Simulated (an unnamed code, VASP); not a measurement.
# Cross-check of NiO between VASP and the unnamed code, part 3 of 3

One calculation is typed for both programs; each brings its own data sets and cutoff. How far apart do they land?

VASP 6.6.1 and the unnamed code.

So far. Step 3 (unnamed code: single point, PBE, DFT+U): The run ends at a pressure of 8.71 GPa.

### 9. VASP: band structure, PBEsol

Level of this step: PBEsol, spin-polarised from an antiferromagnetic start; plane waves and PAW (Ni, O) (VASP).

Levels along a path test the potential and the projectors away from the mesh points.

INCAR reads:

```
SYSTEM = NiO
PREC = Accurate
ENCUT = 520
EDIFF = 1E-06
NELM = 100
ISMEAR = 0
SIGMA = 0.02
LREAL = .FALSE.
ALGO = Normal
GGA = PS
NBANDS = 32
ISPIN = 2
MAGMOM = 1.64 -1.64 0 0
LASPH = .TRUE.
LMAXMIX = 4
LORBIT = 11
LWAVE = .FALSE.
LCHARG = .FALSE.
KPAR = 8
```

POSCAR reads:

```
NiO
1.0
    0.0000000000      2.0859016414      2.0859016414
    2.0859016414      0.0000000000      2.0859016414
    4.1718032828      4.1718032828      0.0000000000
Ni O
2 2
Direct
    0.0000000000      0.0000000000      0.0000000000
    0.0000000000      0.0000000000      0.5000000000
    0.5000000000      0.5000000000      0.2500000000
    0.5000000000      0.5000000000      0.7500000000
```

KPOINTS reads:

```
Automatic mesh
0
Gamma
6 6 6
0 0 0
```

KPOINTS_OPT reads:

```
Line mode
16
Line-mode
Reciprocal
  0.00000000   0.00000000   0.00000000 GAMMA
  0.00000000   0.50000000   0.50000000 L

  0.00000000   0.50000000   0.50000000 L
 -0.37500000   0.31250000   0.12500000 B1

 -0.31250000   0.31250000   0.50000000 B
  0.00000000   0.00000000   0.50000000 Z

  0.00000000   0.00000000   0.50000000 Z
  0.00000000   0.00000000   0.00000000 GAMMA

  0.00000000   0.00000000   0.00000000 GAMMA
 -0.34375000   0.34375000   0.00000000 X

 -0.34375000   0.31250000   0.31250000 Q
 -0.50000000   0.00000000   0.00000000 F

 -0.50000000   0.00000000   0.00000000 F
 -0.46875000   0.00000000   0.18750000 P1

 -0.46875000   0.00000000   0.18750000 P1
  0.00000000   0.00000000   0.50000000 Z

  0.00000000   0.50000000   0.50000000 L
  0.00000000   0.46875000   0.81250000 P
```

Potentials, in the order of the species: Ni and O (PBE family, release 64).

Launch:

```bash
> mpirun -np 8 vasp_std
```

Numbers of over 12 decimals in the logs are rounded to 6 here.

The log of the run:

```text
[banner, memory and clock lines left out]
running    8 mpi-ranks, on    1 nodes
[...]
[... a notice as in an earlier step ...]

 [... a notice as in an earlier step ...]

 LDA part: xc-table for (Slater+PW92), standard interpolation
 POSCAR, INCAR and KPOINTS ok, starting setup
[...]
entering main loop
       N       E                     dE             d eps       ncg     rms          rms(c)
DAV:   1     0.246389965007E+03    0.24639E+03   -0.13791E+04  4376   0.132E+03
DAV:   2    -0.596922380949E+01   -0.25236E+03   -0.22364E+03  4216   0.312E+02
DAV:   3    -0.290399921530E+02   -0.23071E+02   -0.21347E+02  4728   0.977E+01
DAV:   4    -0.294512533979E+02   -0.41126E+00   -0.40979E+00  4760   0.132E+01
[...]
DAV:  13    -0.252752633195E+02    0.16386E-05   -0.25497E-05  5656   0.413E-02    0.241E-02
DAV:  14    -0.252752654110E+02   -0.20915E-05   -0.55827E-06  4712   0.182E-02    0.861E-03
DAV:  15    -0.252752651937E+02    0.21731E-06   -0.79522E-07  2888   0.143E-02
   1 F= -.25275265E+02 E0= -.25275265E+02  d E =-.255403E-33  mag=     0.0000
 Start KPOINTS_OPT (optional k-point list driver)
k-point batch [1-32\144]
       N       E                     dE             ncg
DAV:   1     0.110714702798E+05   -0.22101E+05     4416
DAV:   2     0.338976271036E+04   -0.76817E+04     4280
DAV:   3     0.268675029475E+04   -0.70301E+03     4600
DAV:   4     0.267433306057E+04   -0.12417E+02     4952
DAV:   5     0.267402359834E+04   -0.30946E+00     5280
DAV:   6     0.267400942969E+04   -0.14169E-01     5800
DAV:   7     0.267400921756E+04   -0.21212E-03     5320
DAV:   8     0.267400921639E+04   -0.11767E-05     3384
DAV:   9     0.267400921629E+04   -0.94718E-07     3328
[...]
k-point batch [129-144\144]
       N       E                     dE             ncg
DAV:   1     0.186436403941E+05   -0.15794E+05     2168
DAV:   2     0.147132898857E+05   -0.39304E+04     2128
DAV:   3     0.143389758898E+05   -0.37431E+03     2280
DAV:   4     0.143320515144E+05   -0.69244E+01     2520
DAV:   5     0.143318777124E+05   -0.17380E+00     2632
DAV:   6     0.143318709189E+05   -0.67934E-02     2936
DAV:   7     0.143318708426E+05   -0.76310E-04     2624
DAV:   8     0.143318708403E+05   -0.23269E-05     1776
DAV:   9     0.143318708402E+05   -0.13780E-06     1664
```

OUTCAR, selected parts (step 9):

```text
  Total       -1.7899963     -1.7899963     -1.7899963     -0.0736871      0.0736871      0.0736871
  in kB      -78.9989348    -78.9989348    -78.9989348     -3.2520767      3.2520767      3.2520767
  external PRESSURE =     -78.9989348 kB  Pullay stress =       0.0000000 kB

 POSITION                                       TOTAL-FORCE (eV/Angst)
 -----------------------------------------------------------------------------------
      0.00000      0.00000      0.00000         0.000000      0.000000     -0.000000
      2.08590      2.08590      0.00000        -0.000000     -0.000000     -0.000000
      2.08590      2.08590      2.08590         0.000000      0.000000      0.000000
      4.17180      4.17180      2.08590        -0.000000     -0.000000     -0.000000
 -----------------------------------------------------------------------------------
    total drift:                                0.000000     -0.000000     -0.000000

  FREE ENERGIE OF THE ION-ELECTRON SYSTEM (eV)
  ---------------------------------------------------
  free  energy   TOTEN  =       -25.2752651937 eV

  energy  without entropy=      -25.2752651937  energy(sigma->0) =      -25.27526519

 magnetization (x)
# of ion       s       p       d       tot
------------------------------------------
    1       -0.010  -0.014   1.307   1.283
    2        0.010   0.014  -1.307  -1.283
    3        0.000   0.000   0.000   0.000
    4        0.000   0.000   0.000   0.000
--------------------------------------------------
tot          0.000  -0.000   0.000  -0.000

[... 2 parts as in an earlier step ...]

[... 1 further part left out ...]
[key lines of the parts left out:]
E-fermi :   7.4893
```

The PAW data sets were made with PBE, which is usual practice but a small mismatch for other functionals. At this level the cell is under a tension of 7.9 GPa, so at these settings it is away from equilibrium.

### 10. The unnamed code: band structure, PBEsol

The same cell, functional, mesh and smearing now go to the unnamed code, which takes its cutoff from its data sets.

input.yaml reads:

```yaml
crystal:
  lattice:
    - [0.0, 2.0859016414, 2.0859016414]
    - [2.0859016414, 0.0, 2.0859016414]
    - [4.1718032828, 4.1718032828, 0.0]
  atoms:
    - { symbol: Ni, position: [0.0, 0.0, 0.0], spin: 1.64 }
    - { symbol: Ni, position: [0.0, 0.0, 0.5], spin: -1.64 }
    - { symbol: O, position: [0.5, 0.5, 0.25] }
    - { symbol: O, position: [0.5, 0.5, 0.75] }
hamiltonian:
  xc: pbesol
  pseudopotentials: { kind: paw }
magnetization:
  spin_polarized: true
kpoints:
  mp_grid: { grid: [6, 6, 6] }
  band_path:
    path:
      - [0.0, 0.0, 0.0]
      - [0.0, 0.13333, 0.13333]
      - [0.0, 0.3, 0.3]
      - [0.0, 0.46667, 0.46667]
      - [-0.075, 0.4625, 0.425]
      - [-0.2, 0.4, 0.3]
      - [-0.325, 0.3375, 0.175]
      - [-0.27083, 0.27083, 0.5]
      - [-0.16667, 0.16667, 0.5]
      - [-0.0625, 0.0625, 0.5]
      - [0.0, 0.0, 0.46667]
      - [0.0, 0.0, 0.3]
      - [0.0, 0.0, 0.13333]
      - [0.0, 0.0, 0.0]
      - [-0.11458, 0.11458, 0.0]
      - [-0.20625, 0.20625, 0.0]
      - [-0.32083, 0.32083, 0.0]
      - [-0.375, 0.25, 0.25]
      - [-0.42708, 0.14583, 0.14583]
      - [-0.47917, 0.04167, 0.04167]
      - [-0.49583, 0.0, 0.025]
      - [-0.48542, 0.0, 0.0875]
      - [-0.475, 0.0, 0.15]
      - [-0.4375, 0.0, 0.20833]
      - [-0.28125, 0.0, 0.3125]
      - [-0.125, 0.0, 0.41667]
      - [0.0, 0.5, 0.5]
      - [0.0, 0.48958, 0.60417]
      - [0.0, 0.47917, 0.70833]
      - [0.0, 0.46875, 0.8125]
    npoints: 1
scf:
  occupations: { method: gaussian, width: 0.02 }
  n_extra_bands: 11
output:
  forces: true
  stress: true
  eigenvalues: true
```

Launch:

```bash
> dft run input.yaml --threads 2 --pin off --max-ram 4608MiB --backend cpu --events-out ev --progress --plain --runs-dir out
```

The log of the run:

```text
[...]
Crystal: 4 atoms, lattice volume = 36.303 Å³
Basis set: ecut = 420 eV, 683 PW (Γ), exchange–correlation on 40×40×80 points (8 copies of the dense FFT grid, shifted against one another)
Bands: 35, of which v1, the nominal top of the filled ones, is band 24 counted from 1 (23 counted from 0)
Symmetry: 12 space group operations
[...]
k-point 1 ↑: bands = [... 20 lower, 12.7695, 13.2857, 13.2857, 13.5170, 15.7097, 15.7097, 16.4087, 19.7864, ... 7 higher]
  k-point 2 ↑: bands = [... 20 lower, 13.1354, 13.3434, 13.4800, 13.4800, 15.4307, 15.4307, 17.4988, 19.4546, ... 7 higher]
  k-point 31 ↓: bands = [... 20 lower, 13.3044, 13.4687, 13.6772, 13.7408, 15.2471, 15.3961, 23.1212, 23.2642, ... 7 higher]
[key lines of the parts left out:]
SCF converged after 11 iterations
Magnetization: 0.0000 μB (24.0000 up, 24.0000 down)
Free energy (F): -12729.047329 eV
Fermi energy:    14.293317 eV
P = ⅓ Tr σ = -7.7767 GPa (-77.767 kbar)
```

Wall time 6.2 s (2 threads of Arm Neoverse N1, shared host); peak memory 0.36 GiB; 11 s of CPU time.

### 11. Comparison

Both answers:

| quantity | unnamed code | VASP | difference |
| --- | --- | --- | --- |
| pressure (GPa) | -7.78 | -7.90 | +0.12 |
| moment on Ni1 (μB) | 1.31 | 1.28 | +0.03 |
| moment on Ni2 (μB) | -1.31 | -1.28 | -0.03 |

The unnamed code's pressure holds a Pulay correction of 0.75 GPa; VASP's holds none.

### 12. Looking for the cause

An all-electron run, which needs no data sets, serves as referee.

| run | difference in moment on Ni1 (μB) |
| --- | --- |
| as above | 0.025 |
| unnamed code's all-electron LAPW method | 0.050 |

The further unnamed-code run took 47 s on 2 threads of Arm Neoverse N1, shared host.

### 13. Summary of results

| Item | Value |
| --- | --- |
| difference in moment on Ni1 (single point, PBE, DFT+U) | -0.043 μB |
| difference in moment on Ni1 (band structure, LDA) | 0.053 μB |
| difference in moment on Ni1 (band structure, PBEsol) | 0.025 μB |

What this shows: The difference in moment on Ni1 is -0.043 μB (single point, PBE, DFT+U). For band structure, LDA: no further run halves the difference in moment on Ni1; only the unnamed code's side was varied. The all-electron run, which needs no data set, lies 0.072 μB from VASP and 0.019 μB from the unnamed code's PAW result, so it sides with the unnamed code. For band structure, PBEsol: no further run halves the difference in moment on Ni1; only the unnamed code's side was varied. The all-electron run, which needs no data set, lies 0.050 μB from VASP and 0.025 μB from the unnamed code's PAW result, so it sides with the unnamed code. 2 further runs on this material are not shown. How closely two codes agree says nothing of how well the functional describes the real material.

[Lines on the potential files, build, host, timing and source positions are cut from VASP's logs without a mark.]

[Logs are printed without paths, hosts, clocks, repeated set-up lines and the standing remarks that a program may print on its own settings, such as how far it seeks lower states.]

[Hosts, paths, dates, database ids (printed as entryN), source tags and the programs' standing remarks are cut or masked in the printed files.]
